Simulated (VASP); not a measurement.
# HfTiMo4 (F-43m) in VASP: single point with PBEsol+D3(BJ)

Aim: the single point of HfTiMo4 with PBEsol+D3(BJ).

Program: VASP 6.6.1. These are calculated values, not measurements. Logs are shortened: lines on timing, memory, paths and dates and some standing lists are left out, and cuts for length are marked.

## (1) The cell of the first run

Symmetry: F-43m, No. 216, cubic system. The conventional cell has a = 7.514 Å, b = 7.514 Å, c = 7.514 Å, α = 90.00°, β = 90.00°, γ = 90.00°. Within 4.1 Å of Hf (site symmetry -43m) lie 12 Mo at 3.12 Å and 4 Ti at 3.25 Å. Within 4.1 Å of Ti (site symmetry -43m) lie 12 Mo at 3.11 Å and 4 Hf at 3.25 Å. Mo (site symmetry 3m) has 6 Mo at 2.65 to 2.66 Å and 3 Ti at 3.11 Å and 3 Hf at 3.12 Å within 3.5 Å.

## (2) Single point, PBEsol+D3(BJ)

Contents of INCAR:

```
SYSTEM = HfTiMo4
ALGO = Normal ; EDIFF = 1E-6
ENCUT = 500 ; GGA = PS
GGA_COMPAT = .False. ; ISIF = 2
ISMEAR = 1 ; IVDW = 12
LASPH = .True. ; LCHARG = .False.
LREAL = .False. ; LWAVE = .False.
NBANDS = 48 ; NELM = 120
PREC = Accurate ; SIGMA = 0.05
```

Contents of KPOINTS:

```
k-points
0
Gamma
  5 5 5
  0 0 0
```

Contents of POSCAR:

```
HfTiMo4
1.0
    0.0000000000      3.7569170000      3.7569170000
    3.7569170000      0.0000000000      3.7569170000
    3.7569170000      3.7569170000      0.0000000000
Hf Ti Mo
1 1 4
Direct
    0.7500000000      0.7500000000      0.7500000000
    0.0000000000      0.0000000000      0.0000000000
    0.3749120000      0.3749120000      0.3749120000
    0.8752640000      0.3749120000      0.3749120000
    0.3749120000      0.3749120000      0.8752640000
    0.3749120000      0.8752640000      0.3749120000
```

Potentials or basis: VASP PAW PBE potentials, release 64 (Hf_pv, Ti_sv, Mo_sv).

Run with:

```bash
$ cat potpaw_PBE.64/Hf_pv/POTCAR potpaw_PBE.64/Ti_sv/POTCAR potpaw_PBE.64/Mo_sv/POTCAR > POTCAR
$ mpirun -np 1 vasp_std > vasp.out
```

OUTCAR:

```text
SYSTEM = HfTiMo4
   EDIFF = 1E-6
   ENCUT = 500
   GGA = PS
   ISIF = 2
   ISMEAR = 1
   IVDW = 12
   LASPH = .True.
   LREAL = .False.
   NELM = 120
   PREC = Accurate
 IVDW          = 12

 ion  position               nearest neighbor table
   1  0.750  0.750  0.750-   4 3.12   5 3.12   6 3.12   3 3.12   3 3.12   3 3.12   6 3.12   4 3.12
                             6 3.12   5 3.12   4 3.12   5 3.12   2 3.25   2 3.25   2 3.25   2 3.25
   2  0.000  0.000  0.000-   4 3.11   6 3.11   4 3.11   5 3.11   5 3.11   6 3.11   3 3.11   3 3.11
                             3 3.11   4 3.11   5 3.11   6 3.11   1 3.25   1 3.25   1 3.25   1 3.25
   3  0.375  0.375  0.375-   4 2.65   5 2.65   6 2.65   4 2.66   6 2.66   5 2.66   2 3.11   2 3.11
                             2 3.11   1 3.12   1 3.12   1 3.12
   4  0.875  0.375  0.375-   3 2.65   5 2.65   6 2.65   6 2.66   5 2.66   3 2.66   2 3.11   2 3.11
                             2 3.11   1 3.12   1 3.12   1 3.12
   5  0.375  0.375  0.875-   3 2.65   4 2.65   6 2.65   6 2.66   4 2.66   3 2.66   2 3.11   2 3.11
                             2 3.11   1 3.12   1 3.12   1 3.12
   6  0.375  0.875  0.375-   3 2.65   4 2.65   5 2.65   4 2.66   5 2.66   3 2.66   2 3.11   2 3.11
                             2 3.11   1 3.12   1 3.12   1 3.12

  LATTYP: Found a face centered cubic cell.
 ALAT       =     7.5138340000

  Lattice vectors:

 A1 = (   0.0000000000,   3.7569170000,   3.7569170000)
 A2 = (   3.7569170000,   0.0000000000,   3.7569170000)
 A3 = (   3.7569170000,   3.7569170000,   0.0000000000)

Analysis of symmetry for initial positions (statically):
=====================================================================
 Subroutine PRICEL returns:
 Original cell was already a primitive cell.

 Routine SETGRP: Setting up the symmetry group for a
 face centered cubic supercell.

 Subroutine GETGRP returns: Found 24 space group operations
 (whereof 24 operations were pure point group operations)
 out of a pool of 48 trial point group operations.

The static configuration has the point symmetry T_d .

Analysis of symmetry for dynamics (positions and initial velocities):
=====================================================================
 Subroutine PRICEL returns:
 Original cell was already a primitive cell.

 Routine SETGRP: Setting up the symmetry group for a
 face centered cubic supercell.

 Subroutine GETGRP returns: Found 24 space group operations
 (whereof 24 operations were pure point group operations)
 out of a pool of 48 trial point group operations.

The dynamic configuration has the point symmetry T_d .

 Subroutine INISYM returns: Found 24 space group operations
 (whereof 24 operations are pure point group operations),
 and found     1 'primitive' translations

----------------------------------------------------------------------------------------
[... 96 lines left out ...]
   PSTRESS=    0.0 pullay stress
   NELECT =      78.0000    total number of electrons
   NUPDOWN=      -1.0000    fix difference up-down
   EMIN   =  10.00;   EMAX   =-10.00  energy-range for DOS
   EFERMI =   0.00;   METHOD = LEGACY
   ISMEAR =     1;   SIGMA  =   0.05  broadening in eV -4-tet -1-fermi 0-gaus
   EFERMI_NEDOS =   21; number of points for ismear=-14 and -15
   IALGO  =     38    algorithm
   IMIX   =      4    mixing-type and parameters
     AMIX     =   0.40;   BMIX     =  1.00
     AMIX_MAG =   1.60;   BMIX_MAG =  1.00
  volume/ion in A,a.u.               =      17.68       119.28
  Fermi-wavevector in a.u.,A,eV,Ry     =   1.477740  2.792524 29.711263  2.183716
  Thomas-Fermi vector in A             =   2.592107
   LORBIT       =      0    0 simple, 1 ext, 2 COOP (PROOUT), +10 PAW based schemes
   GGA     = PS    functional components
   LHFCALC =     F    Hartree Fock is set to
   AEXX    =    0.0000 exact exchange contribution
   IVDW    =    12    specifies the selected vdW correction
   LEPSILON=     F    determine dielectric tensor
   LRPA    =     F    only Hartree local field effects (RPA)
 non-spin polarized calculation
 Methfessel and Paxton  Order N= 1 SIGMA  =   0.05
  energy-cutoff  :      500.00
  volume of cell :      106.05
 maximum number of plane-waves:      2733
   NGX = 19   NGY = 19   NGZ = 19

 number of electron      78.0000004 magnetization

 Free energy of the ion-electron system (eV)
  ---------------------------------------------------
  ext. energy  EPLUGINS =         0.00000000
  ---------------------------------------------------
  free energy    TOTEN  =       -66.25437345 eV

  energy without entropy =      -66.25343332  energy(sigma->0) =      -66.25406007

 E-fermi :   9.1299     XC(G=0): -12.5312

 val. band max:        9.0968104705   @ k =   0.2000   0.0000   0.0000
 cond. band min:       9.1453802722   @ k =   0.4000   0.2000   0.0000
 fundamental gap:      0.0485698017
 Fermi energy:         9.1298961274

 k-point     1 :       0.0000    0.0000    0.0000
  band No.  band energies     occupation
      1     -51.5028      2.00000
      2     -51.1927      2.00000
      3     -51.1927      2.00000
      4     -51.1927      2.00000
      5     -47.6021      2.00000
      6     -26.7901      2.00000
[... 499 lines left out ...]
     47      11.4781      0.00000
     48      11.6930      0.00000

------------------------ aborting loop because EDIFF is reached ----------------------------------------

 Edisp (eV)   -3.72797

 E8    (eV) :    -2.6371

  FORCE on cell =-STRESS in cart. coord.  units (eV):
  Direction    XX          YY          ZZ          XY          YZ          ZX
  --------------------------------------------------------------------------------------
  -------------------------------------------------------------------------------------
  Total      -8.87834    -8.87834    -8.87834    -0.00000     0.00000    -0.00000
  in kB    -134.12743  -134.12743  -134.12743    -0.00000     0.00000    -0.00000
  external pressure =     -134.13 kB  Pullay stress =        0.00 kB

 VOLUME and BASIS-vectors are now :
 -----------------------------------------------------------------------------
  energy-cutoff  :      500.00
  volume of cell :      106.05
      direct lattice vectors                 reciprocal lattice vectors
     0.000000000  3.756917000  3.756917000    -0.133087848  0.133087848  0.133087848
     3.756917000  0.000000000  3.756917000     0.133087848 -0.133087848  0.133087848
     3.756917000  3.756917000  0.000000000     0.133087848  0.133087848 -0.133087848

 POSITION                                       TOTAL-FORCE (eV/Angst)
 -----------------------------------------------------------------------------------
      5.63538      5.63538      5.63538        -0.000000     -0.000000      0.000000
      0.00000      0.00000      0.00000        -0.000000     -0.000000      0.000000
      2.81703      2.81703      2.81703         0.000302      0.000302      0.000302
      2.81703      4.69681      4.69681         0.000302     -0.000302     -0.000302
      4.69681      4.69681      2.81703        -0.000302     -0.000302      0.000302
      4.69681      2.81703      4.69681        -0.000302      0.000302     -0.000302
 -----------------------------------------------------------------------------------
    total drift:                                0.000000      0.000000      0.000000

  FREE ENERGIE OF THE ION-ELECTRON SYSTEM (eV)
  ---------------------------------------------------
  free  energy   TOTEN  =       -69.9823454089 eV

  energy  without entropy=      -69.9814052873  energy(sigma->0) =      -69.98203204
```

Wall time 2.7 min (1 thread of Intel Xeon (Emerald Rapids), shared host); peak memory 0.27 GiB.

What came out:

| Item | Value |
| --- | --- |
| Free energy | -69.9823 eV |
| Pressure | -13.4 GPa |
| Band gap on the k mesh | zero (bands 39 and 40 overlap by 1.12 eV) |
| Dispersion energy per atom | -0.621 eV |

Caveat: three body term missing; the cell stands under tension; the PAW data sets were made with another functional, which shifts forces and pressure a little; spin-orbit coupling is left out, which moves the levels of the heavy elements.

The gap in the log of VASP goes by the Fermi energy; the results here count the filled bands.